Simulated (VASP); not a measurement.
# C29N2 (a cell with a defect) in VASP: notebook

The runs below take C29N2 (a cell with a defect) through single point, with HSE06.

Everything below comes from runs of VASP 6.6.1. Logs are shortened: lines on timing, memory, paths and dates and some standing lists are left out, and cuts for length are marked.

## 1. The cell of the first run

The cell holds a defect, 31 atoms: a = 6.186 Å, b = 6.186 Å, c = 6.186 Å, α = 109.47°, β = 109.47°, γ = 109.47°.

## 2. Single point, HSE06, collinear spin

POSCAR

```
C29N2
1.0
   -3.5715817600      3.5715817600      3.5715817600
    3.5715817600     -3.5715817600      3.5715817600
    3.5715817600      3.5715817600     -3.5715817600
C N
29 2
Direct
   -0.0004139000     -0.0005685490      0.4994967780
    0.0007507160      0.2567274360      0.2574604570
    0.0004283210      0.5002729660     -0.0004753100
   -0.0017542360      0.7531293140      0.7524047250
    0.2569248390      0.0006138470      0.2575133650
    0.2577264960      0.2575639510      0.0087289160
    0.2427798170      0.4987824250      0.7415291960
    0.2445631000      0.7417964000      0.4995078280
    0.5004549580      0.0002809680     -0.0004990790
    0.4989801380      0.2426382800      0.7415732090
    0.5003899140      0.7451932040      0.2465690760
    0.7533401160     -0.0018717430      0.7524468250
    0.7420135720      0.2444191860      0.4995217000
    0.7453503620      0.5002393270      0.2465877120
    0.7485006990      0.7483082740     -0.0097452870
    0.0059687030      0.0058040480      0.2559451180
    0.0046672380      0.2568267120      0.0056803350
   -0.0061151130      0.4993365030      0.7492902940
   -0.0023704400      0.7509333950      0.4994735050
    0.2569378080      0.0044721040      0.0056434720
    0.2495488230      0.2493858340      0.7431248310
    0.2497133740      0.7439491600      0.2497510670
    0.4995284070     -0.0062769550      0.7492730200
    0.5046852200      0.5045243200      0.2332648550
    0.4985423130      0.7506698780     -0.0066478950
    0.7511104640     -0.0025213950      0.4995106600
    0.7441360840      0.2495824010      0.2497392230
    0.7508511440      0.4983512570     -0.0066153080
    0.7709747520      0.7708083070      0.7658273890
    0.2266991820      0.4989778340      0.4994904450
    0.4992086350      0.2265476120      0.4995461410
```

INCAR.step1

```
SYSTEM = C29N2
PREC = Accurate ; ENCUT = 520
EDIFF = 1E-5 ; ISMEAR = -1
SIGMA = 0.01 ; LREAL = Auto
LASPH = .True. ; NELM = 150
ALGO = Normal ; ISIF = 2
LWAVE = .True. ; LCHARG = .False.
ISPIN = 2 ; MAGMOM = 0 0 0.01 0 0 -0.01 0 0 0.01 0 0 0 0 0 -0.01 0 0.02 0.01 0 0.02 0 0.01 0.02 0.15 0.02 0 0.02 0.02 0.15 0.07 0.07
LORBIT = 11 ; NUPDOWN = 1.0
NBANDS = 88 ; GGA = PE
NELECT = 127.0 ; LUSENCCL = .False.
```

INCAR.step2

```
SYSTEM = C29N2
PREC = Accurate ; ENCUT = 520
EDIFF = 1E-6 ; ISMEAR = -1
SIGMA = 0.01 ; LREAL = Auto
LASPH = .True. ; NELM = 150
ALGO = Normal ; ISIF = 2
LWAVE = .False. ; LCHARG = .False.
ISPIN = 2 ; MAGMOM = 0 0 0.01 0 0 -0.01 0 0 0.01 0 0 0 0 0 -0.01 0 0.02 0.01 0 0.02 0 0.01 0.02 0.15 0.02 0 0.02 0.02 0.15 0.07 0.07
LORBIT = 11 ; NUPDOWN = 1.0
GGA = PE ; LHFCALC = .True.
HFSCREEN = 0.2079 ; PRECFOCK = Fast
NBANDS = 88 ; ISTART = 1
NELECT = 127.0 ; LUSENCCL = .False.
```

KPOINTS

```
regular mesh
0
Gamma
  1 1 1
  0 0 0
```

Potentials or basis: VASP PAW PBE potentials, release 64 (C, N).

The run is started by

```
cat potpaw_PBE.64/C/POTCAR potpaw_PBE.64/N/POTCAR > POTCAR
cp INCAR.step1 INCAR
mpirun -np 1 vasp_gam > vasp.out
cp INCAR.step2 INCAR
mpirun -np 1 vasp_gam > vasp.out
```

OUTCAR:

```text
SYSTEM = C29N2
   PREC = Accurate
   ENCUT = 520
   EDIFF = 1E-6
   ISMEAR = -1
   LREAL = Auto
   LASPH = .True.
   NELM = 150
   ISIF = 2
   ISPIN = 2
   LORBIT = 11
   NUPDOWN = 1.0
   GGA = PE
   LHFCALC = .True.
   HFSCREEN = 0.2079
   PRECFOCK = Fast
   ISTART = 1
   NELECT = 127.0

 ion  position               nearest neighbor table
   1  1.000  0.999  0.499-  26 1.53  19 1.53  16 1.53  21 1.53
   2  0.001  0.257  0.257-  30 1.47  27 1.56  16 1.56  17 1.57
   3  0.000  0.500  1.000-  28 1.53  17 1.53  22 1.53  18 1.53
   4  0.998  0.753  0.752-  29 1.47  18 1.55  19 1.56  20 1.57
   5  0.257  0.001  0.258-  31 1.47  22 1.56  16 1.56  20 1.57
   6  0.258  0.258  0.009-  24 1.49  17 1.56  20 1.56  21 1.61
[... 15 lines left out ...]
  22  0.250  0.744  0.250-   3 1.53  11 1.55   5 1.56   8 1.56
  23  0.500  0.994  0.749-   9 1.53  12 1.55  10 1.56   8 1.56
  24  0.505  0.505  0.233-  14 1.47  11 1.47   6 1.49
  25  0.499  0.751  0.993-   9 1.53  15 1.56   7 1.57  11 1.57
  26  0.751  0.997  0.500-   1 1.53  13 1.55  12 1.56  11 1.56
  27  0.744  0.250  0.250-   9 1.53  14 1.55   2 1.56  13 1.56
  28  0.751  0.498  0.993-   3 1.53  15 1.56  10 1.57  14 1.57
  29  0.771  0.771  0.766-   4 1.47  12 1.47  15 1.49
  30  0.227  0.499  0.499-   7 1.47   2 1.47   8 1.47
  31  0.499  0.227  0.500-  10 1.47   5 1.47  13 1.47

  LATTYP: Found a body centered cubic cell.
 ALAT       =     7.1431635200

  Lattice vectors:

 A1 = (  -3.5715817600,   3.5715817600,   3.5715817600)
 A2 = (   3.5715817600,  -3.5715817600,   3.5715817600)
 A3 = (   3.5715817600,   3.5715817600,  -3.5715817600)

Analysis of symmetry for initial positions (statically):
=====================================================================
 Subroutine PRICEL returns:
 Original cell was already a primitive cell.

 Routine SETGRP: Setting up the symmetry group for a
 body centered cubic supercell.

 Subroutine GETGRP returns: Found  1 space group operations
 (whereof  1 operations were pure point group operations)
 out of a pool of 48 trial point group operations.

The static configuration has the point symmetry C_1 .

Analysis of symmetry for dynamics (positions and initial velocities):
=====================================================================
 Subroutine PRICEL returns:
 Original cell was already a primitive cell.

 Routine SETGRP: Setting up the symmetry group for a
 body centered cubic supercell.

 Subroutine GETGRP returns: Found  1 space group operations
 (whereof  1 operations were pure point group operations)
 out of a pool of 48 trial point group operations.

The dynamic configuration has the point symmetry C_1 .

Analysis of structural, dynamic, and magnetic symmetry:
=====================================================================
 Subroutine PRICEL returns:
 Original cell was already a primitive cell.

 Routine SETGRP: Setting up the symmetry group for a
 body centered cubic supercell.

 Subroutine GETGRP returns: Found  1 space group operations
 (whereof  1 operations were pure point group operations)
 out of a pool of 48 trial point group operations.

The overall configuration has the point symmetry C_1 .

 Subroutine INISYM returns: Found  1 space group operations
 (whereof  1 operations are pure point group operations),
 and found     1 'primitive' translations

----------------------------------------------------------------------------------------

                                     Primitive cell

  volume of cell :     182.2392

  direct lattice vectors                    reciprocal lattice vectors
    -3.571581760  3.571581760  3.571581760     0.000000000  0.139993995  0.139993995
     3.571581760 -3.571581760  3.571581760     0.139993995  0.000000000  0.139993995
     3.571581760  3.571581760 -3.571581760     0.139993995  0.139993995  0.000000000

  length of vectors
     6.186161072  6.186161072  6.186161072     0.197981407  0.197981407  0.197981407

  position of ions in fractional coordinates (direct lattice)
     0.999586100  0.999431451  0.499496778
     0.000750716  0.256727436  0.257460457
     0.000428321  0.500272966  0.999524690
     0.998245764  0.753129314  0.752404725
     0.256924839  0.000613847  0.257513365
[... 101 lines left out ...]
   ICHARG =      0    charge: 1-file 2-atom 10-const
   ISPIN  =      2    spin polarized calculation?
   LNONCOLLINEAR =      F non collinear calculations
   LSORBIT =      F    spin-orbit coupling
   LASPH  =      T    aspherical Exc in radial PAW
   ENCUT  =  520.0 eV  38.22 Ry    6.18 a.u.  11.50 11.50 11.50*2*pi/ulx,y,z
   NELM   =    150;   NELMIN=  2; NELMDL=  0     # of ELM steps
   EDIFF  = 0.1E-05   stopping-criterion for ELM
   LREAL  =      T    real-space projection
   EDIFFG = 0.1E-04   stopping-criterion for IOM
   NSW    =      0    number of steps for IOM
   IBRION =     -1    ionic relax: 0-MD 1-quasi-New 2-CG
   NFREE  =      0    steps in history (QN), initial steepest desc. (CG)
   ISIF   =      2    stress and relaxation
   ISYM   =      3    0-nonsym 1-usesym 2-fastsym
   POTIM  = 0.5000    time-step for ionic-motion
   TEBEG  =    0.0;   TEEND  =   0.0 temperature during run
   PSTRESS=    0.0 pullay stress
   NELECT =     127.0000    total number of electrons
   NUPDOWN=       1.0000    fix difference up-down
   EMIN   =  10.00;   EMAX   =-10.00  energy-range for DOS
   EFERMI =   0.00;   METHOD = LEGACY
   ISMEAR =    -1;   SIGMA  =   0.01  broadening in eV -4-tet -1-fermi 0-gaus
   EFERMI_NEDOS =   21; number of points for ismear=-14 and -15
   IALGO  =     38    algorithm
   IMIX   =      1    mixing-type and parameters
     AMIX     =   0.40;   BMIX     =  1.00
     AMIX_MAG =   1.60;   BMIX_MAG =  1.00
  volume/ion in A,a.u.               =       5.88        39.67
  Fermi-wavevector in a.u.,A,eV,Ry     =   1.451428  2.742801 28.662619  2.106643
  Thomas-Fermi vector in A             =   2.568926
   LORBIT       =     11    0 simple, 1 ext, 2 COOP (PROOUT), +10 PAW based schemes
   GGA     = PE    functional components
   LHFCALC =     T    Hartree Fock is set to
   PRECFOCK=fast      Normal, Fast or Accurate (Low or Medium for compatibility)
   ENCUT4O =  -1.0   cutoff for four orbital integrals eV
   NKREDX  =     1    reduce k-point grid by
   NKREDY  =     1    reduce k-point grid by
   NKREDZ  =     1    reduce k-point grid by
   AEXX    =    0.2500 exact exchange contribution
   HFSCREEN=    0.2079 screening length (either q_TF or 0.3 A-1)
   HFSCREENC=   0.2079 screening length for correlation (either q_TF or 0.3 A-1)
   ENCUTFOCK=  -1.0 apply spherical cutoff to Coloumb kernel
   IVDW    =     0    specifies the selected vdW correction
   LEPSILON=     F    determine dielectric tensor
   LRPA    =     F    only Hartree local field effects (RPA)
 spin polarized calculation
  energy-cutoff  :      520.00
  volume of cell :      182.24
 maximum number of plane-waves:      2461
 NGX is ok and might be reduce to    48
  NGX = 24; NGY = 24; NGZ = 24

 number of electron     127.0000005 magnetization       1.0000000

 Free energy of the ion-electron system (eV)
  ---------------------------------------------------
  ext. energy  EPLUGINS =         0.00000000
  ---------------------------------------------------
  free energy    TOTEN  =      -307.37579176 eV

  energy without entropy =     -307.37579176  energy(sigma->0) =     -307.37579176

 E-fermi :  10.7289     XC(G=0): -10.6809

 val. band max:       10.6222311163   @ k =   0.0000   0.0000   0.0000
 cond. band min:      12.9886286679   @ k =   0.0000   0.0000   0.0000
 fundamental gap:      2.3663975516
 Fermi energy:        10.9813062752

 spin component 1

 k-point     1 :       0.0000    0.0000    0.0000
  band No.  band energies     occupation
      1     -15.3897      1.00000
      2     -12.9577      1.00000
      3     -11.8075      1.00000
      4     -10.4993      1.00000
      5     -10.4966      1.00000
      6     -10.4496      1.00000
[... 67 lines left out ...]
     74      17.4798      0.00000
     75      17.5835      0.00000
 Fermi energy:        10.7288987681

 spin component 2

 k-point     1 :       0.0000    0.0000    0.0000
  band No.  band energies     occupation
      1     -15.3619      1.00000
      2     -12.9449      1.00000
      3     -11.7525      1.00000
      4     -10.4806      1.00000
      5     -10.4689      1.00000
      6     -10.4445      1.00000
[... 67 lines left out ...]
     74      17.4881      0.00000
     75      17.5947      0.00000
 [bands above 75 left out]

------------------------ aborting loop because EDIFF is reached ----------------------------------------

  FORCE on cell =-STRESS in cart. coord.  units (eV):
  Direction    XX          YY          ZZ          XY          YZ          ZX
  --------------------------------------------------------------------------------------
  -------------------------------------------------------------------------------------
  Total        3.3833307      3.3855851      8.9755725     -6.4026765     -0.0277536     -0.0120888
  in kB       29.7449505     29.7647705     78.9098032    -56.2898850     -0.2439987     -0.1062799
  external PRESSURE =      46.1398414 kB  Pullay stress =       0.0000000 kB

 VOLUME and BASIS-vectors are now :
 -----------------------------------------------------------------------------
  energy-cutoff  :      520.00
  volume of cell :      182.24
      direct lattice vectors                 reciprocal lattice vectors
    -3.571581760  3.571581760  3.571581760     0.000000000  0.139993995  0.139993995
     3.571581760 -3.571581760  3.571581760     0.139993995  0.000000000  0.139993995
     3.571581760  3.571581760 -3.571581760     0.139993995  0.139993995  0.000000000

 POSITION                                       TOTAL-FORCE (eV/Angst)
 -----------------------------------------------------------------------------------
      1.78344      1.78455      5.35566        -0.003527      0.002354      0.013906
      1.83378      0.00530      0.00006         0.041475     -0.003645      0.024535
      5.35512      1.78465     -1.78159        -0.004999     -0.001757      0.037291
      1.81182      3.56273      3.56790        -0.010757      0.093262      0.123449
      0.00429      1.83517      0.00009        -0.005661      0.036354      0.022774
      0.03060      0.03176      1.80923        -0.102445     -0.103377     -0.007264
[... 23 lines left out ...]
      2.75644      0.81151      0.80784         0.134527     -0.129822     -0.163442
      0.81034      2.75800      0.80793        -0.130685      0.125585     -0.162579
 -----------------------------------------------------------------------------------
    total drift:                               -0.005814      0.009409      0.010980

  FREE ENERGIE OF THE ION-ELECTRON SYSTEM (eV)
  ---------------------------------------------------
  free  energy   TOTEN  =      -307.3757917649 eV

  energy  without entropy=     -307.3757917649  energy(sigma->0) =     -307.37579176

 total charge

# of ion       s       p       d       tot
------------------------------------------
    1        0.837   1.775   0.000   2.613
    2        0.822   1.710   0.000   2.532
    3        0.838   1.783   0.000   2.621
    4        0.829   1.758   0.000   2.587
    5        0.822   1.710   0.000   2.532
    6        0.827   1.731   0.000   2.558
[... 23 lines left out ...]
   30        1.200   2.750   0.000   3.950
   31        1.200   2.750   0.000   3.950
--------------------------------------------------
tot         26.434  56.226   0.000  82.660

 magnetization (x)

# of ion       s       p       d       tot
------------------------------------------
    1       -0.001   0.001   0.000   0.000
    2       -0.001  -0.001   0.000  -0.002
    3       -0.001   0.001   0.000  -0.000
    4       -0.002  -0.012   0.000  -0.014
    5       -0.001  -0.001   0.000  -0.002
    6       -0.002  -0.008   0.000  -0.010
[... 23 lines left out ...]
   30        0.000   0.007   0.000   0.007
   31        0.000   0.007   0.000   0.007
--------------------------------------------------
tot          0.065   0.606   0.000   0.670
```

Wall time 4.5 min (1 × NVIDIA H100 80GB with 1 thread of AMD EPYC 7R13 (Zen 3), shared host); peak memory 1.3 GiB.

Results:

```yaml
Free_energy: -307.3758 eV
Largest_force: 0.248 eV/Å
Net_moment: 1.00 μB per cell
Site_moments: C +0.00, -0.00, -0.01, +0.04, +0.03, +0.01, +0.26 (each value once); N +0.01 μB
Valence_electrons_inside_the_program's_atomic_spheres: C 2.61, 2.53, 2.62, 2.59, 2.56, 2.54, 2.57, 2.64 (each value once); N 3.95
```

Forces in eV/Å, atoms in the order of the input:
```
C   -0.004  0.002  0.014
C    0.041 -0.004  0.025
C   -0.005 -0.002  0.037
C   -0.011  0.093  0.123
C   -0.006  0.036  0.023
C   -0.102 -0.103 -0.007
C    0.000 -0.032  0.024
C   -0.018  0.016 -0.024
C   -0.001 -0.003  0.028
C   -0.039 -0.003  0.020
C    0.018 -0.089  0.119
C    0.089 -0.013  0.118
C    0.016 -0.018 -0.031
C   -0.093  0.015  0.121
C    0.114  0.111 -0.006
C   -0.044 -0.043 -0.062
C   -0.035 -0.023 -0.042
C   -0.047  0.006  0.016
C   -0.017  0.029 -0.022
C   -0.023 -0.025 -0.037
C    0.041  0.043 -0.066
C    0.040 -0.008  0.020
C    0.011 -0.046  0.008
C    0.033  0.033  0.017
C    0.029  0.031 -0.052
C    0.022 -0.022 -0.018
C   -0.008  0.042  0.010
C    0.035  0.021 -0.048
C   -0.038 -0.039  0.015
N    0.135 -0.130 -0.163
N   -0.131  0.126 -0.163
```

Caveat: the k points lie up to 1.24 Å⁻¹ apart; the cell carries a net charge on a neutralising background, which shifts energy and pressure; the cell is charged against a uniform background, so pressure and absolute levels hang on convention; the PAW data sets were made with another functional, which shifts forces and pressure a little; the total moment is fixed, so each spin has its own Fermi level.

[end of part 1 of 3]
